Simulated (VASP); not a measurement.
CeC:

```
Ce C
1.0
     0.00000    2.59607    2.59607
     2.59607    0.00000    2.59607
     2.59607    2.59607    0.00000
Ce C
1 1
Direct
  0.00000 0.00000 0.00000
  0.50000 0.50000 0.50000
```

The cell comes from a database or a generator and needn't be the stable form of this composition.

```yaml
Program: VASP 6.6.1
Task: single point
Functional: PBE
Potentials_or_basis: VASP PAW PBE potentials, release 64 (Ce, C)
Cutoff: 520 eV
k_mesh: 9 × 9 × 9
Occupations: fermi-dirac, width 0.05 eV
Spin: collinear spin, ferromagnetic start
Starting_moments: "[1.0, 0.0] μB"
```

On this cell: pressure -0.2 GPa; largest force zero by symmetry; net moment 0.00 μB per cell; band gap on the k mesh none (metal or under the smearing width).

The same run follows on a disturbed copy (atoms moved at random, drawn with an rms of 0.05 Å):

```
CELL_PARAMETERS angstrom
0.00000 2.59607 2.59607
2.59607 0.00000 2.59607
2.59607 2.59607 0.00000
ATOMIC_POSITIONS crystal
Ce 0.00853 0.99727 0.00191
C 0.49992 0.50211 0.50278
```

Q: What does the disturbed cell give?

A: The energy (extrapolated to zero smearing) moves by +0.0 meV/atom; pressure -0.1 GPa; largest force 0.003 eV/Å; net moment 0.00 μB per cell; band gap on the k mesh none (metal or under the smearing width).

Forces in eV/Å, atoms in the order of the input:
```
Ce  -0.002  0.002  0.001
C    0.002 -0.002 -0.001
```

Caveats: the magnetic or orbital state may not be the lowest; spin-orbit coupling is left out, which moves the levels of the heavy elements; without U or exact exchange the f levels are misplaced, which can close gaps and shift moments and volumes.

Of two timed runs behind this (PBE single point; inputs of 2 atoms), the shorter took 59 s of wall time and the longer 8.7 min, on one MPI rank of AMD EPYC 9R45 (Zen 5). Launch command: `mpirun -np 1 vasp_std > vasp.out`. The hosts were shared, so the times are rough.
